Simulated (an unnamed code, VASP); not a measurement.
# Ba2Zn7F18 (P-1) in two plane-wave programs, part 3 of 3

Aim: how closely do two programs agree when they are given the same cell, functional and k mesh? Of the first pair: The structure shown is the start of the unnamed-code relaxation below; VASP solves that cell, so the two are compared at the walk's first step.

VASP 6.6.1 and the unnamed code.

So far. Step 4 (Differences): The forces differ by 16 meV/Å r.m.s., which is 38.9 % of the r.m.s. force of 0.040 eV/Å (both taken over all components). Step 5 (unnamed code: relaxation, PBEsol): This is the run of step 2 again, met here at its other cell.

## Step 6: VASP: single point, PBEsol, relaxed cell, pair 2

Level of this step: PBEsol; plane waves and PAW (Ba_sv, Zn, F) (VASP).

The same cell, functional, mesh and smearing now go to VASP, with its own data sets.

File INCAR:

```
SYSTEM = Ba2Zn7F18
PREC = Accurate
ENCUT = 600
EDIFF = 1E-06
NELM = 120
ISMEAR = -1
SIGMA = 0.01
LREAL = .FALSE.
ALGO = Normal
GGA = PS
NBANDS = 136
LORBIT = 11
LWAVE = .FALSE.
LCHARG = .FALSE.
ISIF = 2
LASPH = .TRUE.
GGA_COMPAT = .FALSE.
EFERMI = MIDGAP
KPAR = 4
```

File POSCAR:

```
Ba2Zn7F18
1.0
    6.9959477738     -0.0027354829     -0.0095775177
   -3.2235069154      6.5511089324     -0.0053637789
   -0.3945092349     -0.8172628298      7.4336565442
Ba Zn F
2 7 18
Direct
    0.3151228141      0.6905180393      0.6306253532
    0.6848771859      0.3094819607      0.3693746468
    0.0000000000      0.0000000000      0.5000000000
    0.1919706943      0.8706795557      0.1794475979
    0.8080293057      0.1293204443      0.8205524021
    0.8206666989      0.6205590507      0.8052754252
    0.1793333011      0.3794409493      0.1947245748
    0.6077931198      0.7291063432      0.1227665319
    0.3922068802      0.2708936568      0.8772334681
    0.4811632366      0.5593177195      0.3244100054
    0.5188367634      0.4406822805      0.6755899946
    0.1124384298      0.7716972396      0.9240943655
    0.8875615702      0.2283027604      0.0759056345
    0.7147017640      0.9896103013      0.5558081046
    0.2852982360      0.0103896987      0.4441918954
    0.9226388762      0.7169484404      0.5697233676
    0.0773611238      0.2830515596      0.4302766324
    0.9083920107      0.8746571393      0.2366125654
    0.0916079893      0.1253428607      0.7633874346
    0.6980129373      0.8227673632      0.8767564907
    0.3019870627      0.1772326368      0.1232435093
    0.1026499004      0.6052129333      0.2865115144
    0.8973500996      0.3947870667      0.7134884856
    0.5010885528      0.9283590334      0.1864162585
    0.4989114472      0.0716409666      0.8135837415
    0.6816915112      0.4885100363      0.0271790364
    0.3183084888      0.5114899637      0.9728209636
```

File KPOINTS:

```
Automatic mesh
0
Gamma
5 4 4
0 0 0
```

Potentials, in the order of the species: Ba_sv, Zn and F (PBE family, release 64).

Run with:

```console
$ mpirun -np 4 vasp_std
```

Log:

```text
[banner, memory and clock lines left out]
running    4 mpi-ranks, on    1 nodes
[...]
[... a notice as in an earlier step ...]

 [... a notice as in an earlier step ...]

 LDA part: xc-table for (Slater+PW92), standard interpolation
 POSCAR, INCAR and KPOINTS ok, starting setup
[...]
entering main loop
       N       E                     dE             d eps       ncg     rms          rms(c)
DAV:   1     0.383875322420E+04    0.38388E+04   -0.11566E+05 11424   0.236E+03
DAV:   2     0.643608537635E+03   -0.31951E+04   -0.30382E+04 11864   0.675E+02
DAV:   3    -0.742695636882E+02   -0.71788E+03   -0.69715E+03 12192   0.285E+02
DAV:   4    -0.131902443045E+03   -0.57633E+02   -0.57061E+02 13320   0.895E+01
[...]
DAV:  18    -0.122297846168E+03   -0.13475E-05   -0.80542E-05 13024   0.365E-02    0.123E-02
DAV:  19    -0.122297843822E+03    0.23463E-05   -0.86886E-06 15120   0.379E-02    0.632E-03
DAV:  20    -0.122297844212E+03   -0.38967E-06   -0.96509E-06 15864   0.294E-02
   1 F= -.12229784E+03 E0= -.12229784E+03  d E =0.000000E+00
```

Hardware: 4 MPI ranks of AMD EPYC 7R43 (Zen 3), shared host.

Parts of OUTCAR (step 6):

```text
  Total        1.2730806      1.1046929      1.2324296      0.0609720      0.1178751     -0.0248034
  in kB        5.9894787      5.1972629      5.7982276      0.2868559      0.5545685     -0.1166929
  external PRESSURE =       5.6616564 kB  Pullay stress =       0.0000000 kB

 POSITION                                       TOTAL-FORCE (eV/Angst)
 -----------------------------------------------------------------------------------
     -0.27009      4.00741      4.68113         0.005454     -0.029162      0.003053
      3.64803      1.72370      2.73758        -0.005454      0.029162     -0.003053
     -0.19725     -0.40863      3.71683        -0.000000      0.000000     -0.000000
     -1.53442      5.55674      1.32744        -0.010551      0.010183     -0.001042
      4.91235      0.17437      6.09127         0.010551     -0.010183      0.001042
      3.42328      3.40498      5.97495        -0.017099      0.003225      0.006306
     -0.04534      2.32613      1.44376         0.017099     -0.003225     -0.006306
      1.85338      4.67446      0.90287         0.006902      0.008666     -0.003319
      1.52455      1.05665      6.51584        -0.006902     -0.008666      0.003319
      1.43525      3.39771      2.40394         0.003715      0.002945      0.039250
      1.94269      2.33340      5.01477        -0.003715     -0.002945     -0.039250
     -2.06552      4.29994      6.86418         0.027308      0.018280     -0.015016
      5.44345      1.43117      0.55453        -0.027308     -0.018280      0.015016
      1.59073      6.02685      4.11953        -0.020439     -0.010069     -0.022296
[...]
-----------------------------------------------------------------------------------
    total drift:                                0.000000      0.000000     -0.000000

  FREE ENERGIE OF THE ION-ELECTRON SYSTEM (eV)
  ---------------------------------------------------
  free  energy   TOTEN  =      -122.2978442118 eV

  energy  without entropy=     -122.2978442118  energy(sigma->0) =     -122.29784421

[... 1 part as in an earlier step ...]

[... 2 further parts left out ...]
[key lines of the parts left out:]
E-fermi :   1.1507
```

The run ends at a pressure of 0.57 GPa, with forces up to 0.043 eV/Å.

## Step 7: Side by side

What differs besides the data sets and the points named for the pairs above, as far as they apply: the cutoff is 420 eV in the unnamed code and 600 eV in VASP; the unnamed code's pressure holds a Pulay correction, VASP's none. Total energies have different zeros and are not compared.

Compared:

```tsv
quantity	unnamed code	VASP	difference
pressure (GPa)	0.00	0.57	-0.57
gap on the k mesh (eV)	4.136	4.062	+0.074
```

The largest component of a force difference here is 39 meV/Å. A gap on the mesh is an upper bound, since the band edges may lie between its points.

## Step 8: What came out

```
r.m.s. force difference (single point, PBEsol, start cell, pair 1)           : 16 meV/Å
r.m.s. force difference (single point, PBEsol, relaxed cell, pair 2)         : 15 meV/Å
difference in pressure (single point, PBEsol, relaxed cell, pair 2)          : -0.57 GPa
difference in gap on the k mesh (single point, PBEsol, relaxed cell, pair 2) : 0.074 eV
```

The r.m.s. force difference is 16 meV/Å (single point, PBEsol, start cell, pair 1), beyond the 12 meV/Å picked in this series as the mark of a large difference. What causes the difference of the single point, PBEsol, start cell, pair 1 pair stays open here. What causes the difference of the single point, PBEsol, relaxed cell, pair 2 pair stays open here. Such differences can come from data sets, numerical settings and the points named under the comparisons, not from the functional's error against experiment.

[Lines on the potential files, build, host, timing and source positions are cut from VASP's logs without a mark.]

[Logs are printed without paths, hosts, clocks, repeated set-up lines and the standing remarks that a program may print on its own settings, such as how far it seeks lower states.]

[Hosts, paths, dates, database ids (printed as entryN), source tags and the programs' standing remarks are cut or masked in the printed files.]

[VASP runs that did not converge can be left out without a line of their own.]
